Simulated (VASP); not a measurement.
# FeI2 (P-3m1) in VASP: a series of runs, part 2 of 3

VASP 6.6.1.

## (3) Single point, PBEsol, collinear spin, ferromagnetic start (34.98 Å³/atom)

INCAR reads:

```
SYSTEM = FeI2
ALGO = Normal ; EDIFF = 1E-7
ENCUT = 520 ; GGA = PS
ISIF = 2 ; ISMEAR = -1
ISPIN = 2 ; LASPH = .TRUE.
LCHARG = .FALSE. ; LMAXMIX = 4
LORBIT = 11 ; LREAL = .FALSE.
LWAVE = .FALSE. ; MAGMOM = 3 0 0
NBANDS = 22 ; NELM = 150
PREC = Accurate ; SIGMA = 0.05
```

KPOINTS reads:

```
k-points
0
G
  8 8 5
  0 0 0
```

POSCAR reads:

```
FeI2
1.0
    4.1704116664      0.0000000000      0.0000000000
   -2.0852058332      3.6116824474      0.0000000000
    0.0000000000      0.0000000000      6.9678907793
Fe I
1 2
Direct
    0.0000000000      0.0000000000      0.0000000000
    0.3333333333      0.6666666667      0.2500000000
    0.6666666667      0.3333333333      0.7500000000
```

Potentials or basis: VASP PAW PBE potentials, release 64 (Fe, I).

Run with:

```
cat potpaw_PBE.64/Fe/POTCAR potpaw_PBE.64/I/POTCAR > POTCAR
mpirun -np 1 vasp_std > vasp.out
```

OUTCAR:

```text
SYSTEM = FeI2
   EDIFF = 1E-7
   ENCUT = 520
   GGA = PS
   ISIF = 2
   ISMEAR = -1
   ISPIN = 2
   LASPH = .TRUE.
   LORBIT = 11
   LREAL = .FALSE.
   NELM = 150
   PREC = Accurate

 ion  position               nearest neighbor table
   1  0.000  0.000  0.000-   2 2.97   3 2.97   3 2.97   2 2.97   3 2.97   2 2.97
   2  0.333  0.667  0.250-   1 2.97   1 2.97   1 2.97
   3  0.667  0.333  0.750-   1 2.97   1 2.97   1 2.97

  LATTYP: Found a hexagonal cell.
 ALAT       =     4.1704116664
 C/A-ratio  =     1.6707920792

  Lattice vectors:

 A1 = (   4.1704116664,   0.0000000000,   0.0000000000)
 A2 = (  -2.0852058332,   3.6116824474,   0.0000000000)
 A3 = (   0.0000000000,   0.0000000000,   6.9678907793)

Analysis of symmetry for initial positions (statically):
=====================================================================
 Subroutine PRICEL returns:
 Original cell was already a primitive cell.

 Routine SETGRP: Setting up the symmetry group for a
 hexagonal supercell.

 Subroutine GETGRP returns: Found 12 space group operations
 (whereof 12 operations were pure point group operations)
 out of a pool of 24 trial point group operations.

The static configuration has the point symmetry D_3d.

Analysis of symmetry for dynamics (positions and initial velocities):
=====================================================================
 Subroutine PRICEL returns:
 Original cell was already a primitive cell.

 Routine SETGRP: Setting up the symmetry group for a
 hexagonal supercell.

 Subroutine GETGRP returns: Found 12 space group operations
 (whereof 12 operations were pure point group operations)
 out of a pool of 24 trial point group operations.

The dynamic configuration has the point symmetry D_3d.

Analysis of structural, dynamic, and magnetic symmetry:
=====================================================================
 Subroutine PRICEL returns:
 Original cell was already a primitive cell.

 Routine SETGRP: Setting up the symmetry group for a
 hexagonal supercell.

 Subroutine GETGRP returns: Found 12 space group operations
 (whereof 12 operations were pure point group operations)
 out of a pool of 24 trial point group operations.

The overall configuration has the point symmetry D_3d.

 Subroutine INISYM returns: Found 12 space group operations
 (whereof 12 operations are pure point group operations),
 and found     1 'primitive' translations

----------------------------------------------------------------------------------------

                                     Primitive cell

  volume of cell :     104.9518

  direct lattice vectors                    reciprocal lattice vectors
     4.170411666  0.000000000  0.000000000     0.239784482  0.138439635  0.000000000
    -2.085205833  3.611682447  0.000000000     0.000000000  0.276879270  0.000000000
     0.000000000  0.000000000  6.967890779     0.000000000  0.000000000  0.143515453

  length of vectors
     4.170411666  4.170411666  6.967890779     0.276879270  0.276879270  0.143515453

  position of ions in fractional coordinates (direct lattice)
     0.000000000  0.000000000  0.000000000
     0.333333333  0.666666667  0.250000000
     0.666666667  0.333333333  0.750000000

  ion indices of the primitive-cell ions
   primitive index   ion index
[... 65 lines left out ...]
 SYSTEM =  FeI2
   PREC   = accura    normal or accurate (medium, high low for compatibility)
   ISTART =      0    job   : 0-new  1-cont  2-samecut
   ICHARG =      2    charge: 1-file 2-atom 10-const
   ISPIN  =      2    spin polarized calculation?
   LNONCOLLINEAR =      F non collinear calculations
   LSORBIT =      F    spin-orbit coupling
   LASPH  =      T    aspherical Exc in radial PAW
   ENCUT  =  520.0 eV  38.22 Ry    6.18 a.u.   7.75  7.75 12.96*2*pi/ulx,y,z
   NELM   =    150;   NELMIN=  2; NELMDL= -5     # of ELM steps
   EDIFF  = 0.1E-06   stopping-criterion for ELM
   LREAL  =      F    real-space projection
   EDIFFG = 0.1E-05   stopping-criterion for IOM
   NSW    =      0    number of steps for IOM
   IBRION =     -1    ionic relax: 0-MD 1-quasi-New 2-CG
   NFREE  =      0    steps in history (QN), initial steepest desc. (CG)
   ISIF   =      2    stress and relaxation
   ISYM   =      2    0-nonsym 1-usesym 2-fastsym
   POTIM  = 0.5000    time-step for ionic-motion
   TEBEG  =    0.0;   TEEND  =   0.0 temperature during run
   PSTRESS=    0.0 pullay stress
   NELECT =      22.0000    total number of electrons
   NUPDOWN=      -1.0000    fix difference up-down
   EMIN   =  10.00;   EMAX   =-10.00  energy-range for DOS
   EFERMI =   0.00;   METHOD = LEGACY
   ISMEAR =    -1;   SIGMA  =   0.05  broadening in eV -4-tet -1-fermi 0-gaus
   EFERMI_NEDOS =   21; number of points for ismear=-14 and -15
   IALGO  =     38    algorithm
   IMIX   =      4    mixing-type and parameters
     AMIX     =   0.40;   BMIX     =  1.00
     AMIX_MAG =   1.60;   BMIX_MAG =  1.00
  volume/ion in A,a.u.               =      34.98       236.08
  Fermi-wavevector in a.u.,A,eV,Ry     =   0.972491  1.837742 12.867568  0.945740
  Thomas-Fermi vector in A             =   2.102794
   LORBIT       =     11    0 simple, 1 ext, 2 COOP (PROOUT), +10 PAW based schemes
   GGA     = PS    functional components
   LHFCALC =     F    Hartree Fock is set to
   AEXX    =    0.0000 exact exchange contribution
   IVDW    =     0    specifies the selected vdW correction
   LEPSILON=     F    determine dielectric tensor
   LRPA    =     F    only Hartree local field effects (RPA)
 spin polarized calculation
  energy-cutoff  :      520.00
  volume of cell :      104.95
 maximum number of plane-waves:      2852
 NGX is ok and might be reduce to    32
   NGX = 15   NGY = 15   NGZ = 25

 number of electron      21.9999991 magnetization       3.9999813

 Free energy of the ion-electron system (eV)
  ---------------------------------------------------
  ext. energy  EPLUGINS =         0.00000000
  ---------------------------------------------------
  free energy    TOTEN  =       -12.17090465 eV

  energy without entropy =      -12.13771785  energy(sigma->0) =      -12.15431125

 E-fermi :   3.0074     XC(G=0):  -8.6029

 val. band max:        3.0072741171   @ k =   0.1250   0.1250   0.2000
 cond. band min:       3.0171789688   @ k =   0.1250   0.1250   0.0000
 fundamental gap:      0.0099048517
 Fermi energy:         3.0073992146

 spin component 1

 k-point     1 :       0.0000    0.0000    0.0000
  band No.  band energies     occupation
      1     -10.1429      1.00000
      2      -9.5232      1.00000
      3      -1.8791      1.00000
      4      -0.8199      1.00000
      5      -0.8199      1.00000
      6      -0.1712      1.00000
[... 589 lines left out ...]
     21      12.0627      0.00000
     22      12.8019      0.00000

 [... further k-points ...]

 spin component 2

 k-point     1 :       0.0000    0.0000    0.0000
  band No.  band energies     occupation
      1      -9.9877      1.00000
      2      -9.3789      1.00000
      3      -1.4982      1.00000
      4       1.0267      1.00000
      5       1.0267      1.00000
      6       1.9426      1.00000
[... 589 lines left out ...]
     21      12.3468      0.00000
     22      13.0086      0.00000

 [... further k-points ...]
[... 5 lines left out ...]
  --------------------------------------------------------------------------------------
  -------------------------------------------------------------------------------------
  Total       -3.5800966     -3.5800966     -3.7109142      0.0000000      0.0000000      0.0000000
  in kB      -54.6531889    -54.6531889    -56.6502305      0.0000000      0.0000000      0.0000000
  external PRESSURE =     -55.3188694 kB  Pullay stress =       0.0000000 kB

 VOLUME and BASIS-vectors are now :
 -----------------------------------------------------------------------------
  energy-cutoff  :      520.00
  volume of cell :      104.95
      direct lattice vectors                 reciprocal lattice vectors
     4.170411666  0.000000000  0.000000000     0.239784482  0.138439635  0.000000000
    -2.085205833  3.611682447  0.000000000     0.000000000  0.276879270  0.000000000
     0.000000000  0.000000000  6.967890779     0.000000000  0.000000000  0.143515453

 POSITION                                       TOTAL-FORCE (eV/Angst)
 -----------------------------------------------------------------------------------
      0.00000      0.00000      0.00000        -0.000000      0.000000      0.000000
     -0.00000      2.40779      1.74197        -0.000000      0.000000     -1.067592
      2.08521      1.20389      5.22592         0.000000     -0.000000      1.067592
 -----------------------------------------------------------------------------------
    total drift:                               -0.000000     -0.000000      0.000000

  FREE ENERGIE OF THE ION-ELECTRON SYSTEM (eV)
  ---------------------------------------------------
  free  energy   TOTEN  =       -12.1709046532 eV

  energy  without entropy=      -12.1377178513  energy(sigma->0) =      -12.15431125

 total charge

# of ion       s       p       d       tot
------------------------------------------
    1        0.262   0.208   6.008   6.478
    2        1.512   2.718   0.017   4.247
    3        1.512   2.718   0.017   4.247
--------------------------------------------------
tot          3.286   5.644   6.042  14.972

 magnetization (x)

# of ion       s       p       d       tot
------------------------------------------
    1        0.027   0.017   3.413   3.456
    2        0.008   0.136   0.000   0.145
    3        0.008   0.136   0.000   0.145
--------------------------------------------------
tot          0.043   0.289   3.414   3.746
```

stdout:

```text
POSCAR found type information on POSCAR FeI
 POSCAR found :  2 types and       3 ions
 scaLAPACK will be used
 -----------------------------------------------------------------------------
|                                                                             |
|                                                                             |
|     You enforced a specific xc type in the INCAR file but a different       |
|     I HOPE YOU KNOW WHAT YOU ARE DOING!                                     |
|                                                                             |
 -----------------------------------------------------------------------------

 LDA part: xc-table for (Slater+PW92), standard interpolation
 POSCAR, INCAR and KPOINTS ok, starting setup
 FFT: planning ... GRIDC
 FFT: planning ... GRID_SOFT
 FFT: planning ... GRID
 WAVECAR not read
 entering main loop
```

Wall time 3.4 min (1 thread of Intel Xeon Platinum 8375C at 2.90GHz (Ice Lake), shared host); peak memory 0.36 GiB.

What came out:

```yaml
Free_energy: -12.1709 eV
Pressure: -5.5 GPa
Largest_force: 1.068 eV/Å
Band_gap_on_the_k_mesh: zero (filled and empty bands overlap)
Net_moment: 4.00 μB per cell
Site_moments: Fe +3.46; I +0.14 μB
Valence_electrons_inside_the_program's_atomic_spheres: Fe 6.48; I 4.25
```

Forces on the atoms (eV/Å):
```
Fe   0.000  0.000  0.000
I    0.000  0.000 -1.068
I    0.000  0.000  1.068
```

Stress tensor (GPa, compression positive):
```
-5.47  0.00  0.00
 0.00 -5.47  0.00
 0.00  0.00 -5.67
```

Caveat: the cell stands under tension; the PAW data sets were made with another functional, which shifts forces and pressure a little; spin-orbit coupling is left out, which moves the levels of the heavy elements; this functional lacks dispersion, which binds layers or chains, so the pressure and a relaxed spacing across them are unreliable; semilocal functionals often make such compounds metallic where correlation or magnetic order opens a gap, which also shifts bond lengths.

## (4) Single point, PBEsol, collinear spin, ferromagnetic start (29.26 Å³/atom)

This run uses another cell than the first one, of 29.26 Å³/atom.

INCAR reads:

```
SYSTEM = FeI2
PREC = Accurate
ENCUT = 520
EDIFF = 1E-6
ISMEAR = -1
SIGMA = 0.05
LREAL = .False.
LASPH = .True.
NELM = 150
ALGO = Normal
ISIF = 2
LWAVE = .False.
LCHARG = .False.
ISPIN = 2
MAGMOM = 3 0 0
LORBIT = 11
LMAXMIX = 4
GGA = PS
NBANDS = 22
```

KPOINTS reads:

```
Automatic mesh
0
Gamma
  8 8 5
  0 0 0
```

POSCAR reads:

```
FeI2
1.0
    3.9292588579      0.0000000000      0.0000000000
   -1.9646294290      3.4028379890      0.0000000000
    0.0000000000      0.0000000000      6.5649745770
Fe I
1 2
Direct
    0.0000000000      0.0000000000      0.0000000000
    0.3333333333      0.6666666667      0.2500000000
    0.6666666667      0.3333333333      0.7500000000
```

Run with:

```
cat potpaw_PBE.64/Fe/POTCAR potpaw_PBE.64/I/POTCAR > POTCAR
mpirun -np 1 vasp_std > vasp.out
```

Run time: 2.9 min. Hardware: 1 thread of Intel Xeon Platinum 8259CL at 2.50GHz (Skylake/Cascade Lake), shared host; peak memory 0.31 GiB.

The run converged. Its results:

```
Free energy                                           : -12.5690 eV
Pressure                                              : -1.1 GPa
Largest force                                         : 0.374 eV/Å
Band gap on the k mesh                                : zero (filled and empty bands overlap)
Net moment                                            : 4.00 μB per cell
Site moments                                          : Fe +3.38; I +0.18 μB
Valence electrons inside the program's atomic spheres : Fe 6.67; I 4.29
```

Forces on the atoms (eV/Å):
```
Fe   0.000  0.000  0.000
I    0.000  0.000 -0.374
I    0.000  0.000  0.374
```

Levels at points of the mesh, in eV from the Fermi level:
Spin up:
```
           k point  band 11  band 12  band 13  band 14  band 15  band 16
(0.00, 0.00, 0.00)    -1.09    -0.40    -0.40     2.97     3.87     6.05
(0.50, 0.00, 0.00)    -2.72    -1.16    -0.41     2.76     4.27     4.75
```
Spin down:
| k point | band 7 | band 8 | band 9 | band 10 | band 11 | band 12 |
| --- | --- | --- | --- | --- | --- | --- |
| (0.00, 0.00, 0.00) | -0.88 | -0.88 | -0.26 | -0.26 | 0.01 | 1.38 |
| (0.50, 0.00, 0.00) | -2.50 | -2.38 | -0.42 | 0.17 | 0.34 | 1.16 |

Caveat: the PAW data sets were made with another functional, which shifts forces and pressure a little; spin-orbit coupling is left out, which moves the levels of the heavy elements; this functional lacks dispersion, which binds layers or chains, so the pressure and a relaxed spacing across them are unreliable; semilocal functionals often make such compounds metallic where correlation or magnetic order opens a gap, which also shifts bond lengths.

## (5) Single point, PBEsol, collinear spin, ferromagnetic start (30.53 Å³/atom)

This run uses another cell than the first one, of 30.53 Å³/atom.

INCAR reads:

```
  PREC = Accurate
  ENCUT = 520
  EDIFF = 1E-7
  ISMEAR = -1
  SIGMA = 0.05
  LREAL = False
  LASPH = True
  NELM = 150
  ALGO = Normal
  ISIF = 2
  LWAVE = False
  LCHARG = False
  ISPIN = 2
  MAGMOM = 3 0 0
  LORBIT = 11
  LMAXMIX = 4
  GGA = PS
  NBANDS = 22
```

KPOINTS reads:

```
regular mesh
0
Gamma
  8 8 5
```

POSCAR reads:

```
FeI2
1.0
    3.9853987121      0.0000000000      0.0000000000
   -1.9926993561      3.4514565289      0.0000000000
    0.0000000000      0.0000000000      6.6587726007
Fe I
1 2
Direct
    0.0000000000      0.0000000000      0.0000000000
    0.3333333333      0.6666666667      0.2500000000
    0.6666666667      0.3333333333      0.7500000000
```

Run with:

```
cat potpaw_PBE.64/Fe/POTCAR potpaw_PBE.64/I/POTCAR > POTCAR
mpirun -np 1 vasp_std > vasp.out
```

It took 3.4 min on 1 thread of Intel Xeon Platinum 8259CL at 2.50GHz (Skylake/Cascade Lake), shared host; peak memory 0.32 GiB.

It converged, with:

| Item | Value |
| --- | --- |
| Free energy | -12.5261 eV |
| Pressure | -2.5 GPa |
| Largest force | 0.581 eV/Å |
| Band gap on the k mesh | zero (filled and empty bands overlap) |
| Net moment | 4.00 μB per cell |
| Site moments | Fe +3.40; I +0.17 μB |
| Valence electrons inside the program's atomic spheres | Fe 6.61; I 4.28 |

Forces in eV/Å, atoms in the order of the input:
```
Fe   0.000  0.000  0.000
I    0.000  0.000 -0.581
I    0.000  0.000  0.581
```

Levels at points of the mesh, in eV from the Fermi level:
Spin up:
| k point | band 10 | band 11 | band 12 | band 13 | band 14 | band 15 | band 16 | band 17 |
| --- | --- | --- | --- | --- | --- | --- | --- | --- |
| (0.00, 0.00, 0.00) | -1.11 | -1.11 | -0.50 | -0.50 | 2.73 | 3.83 | 5.99 | 5.99 |
| (0.50, 0.00, 0.00) | -2.76 | -2.63 | -1.20 | -0.51 | 2.66 | 4.24 | 4.78 | 5.92 |
Spin down:
```
           k point  band 7  band 8  band 9  band 10  band 11  band 12
(0.00, 0.00, 0.00)   -0.92   -0.92   -0.24    -0.24     0.05     1.30
(0.50, 0.00, 0.00)   -2.43   -2.30   -0.38     0.16     0.34     1.11
```

Caveat: the PAW data sets were made with another functional, which shifts forces and pressure a little; spin-orbit coupling is left out, which moves the levels of the heavy elements; this functional lacks dispersion, which binds layers or chains, so the pressure and a relaxed spacing across them are unreliable; semilocal functionals often make such compounds metallic where correlation or magnetic order opens a gap, which also shifts bond lengths.

(Part 2 of 3 ends here.)

The gap in the log of VASP goes by the Fermi energy; the results here count the filled bands.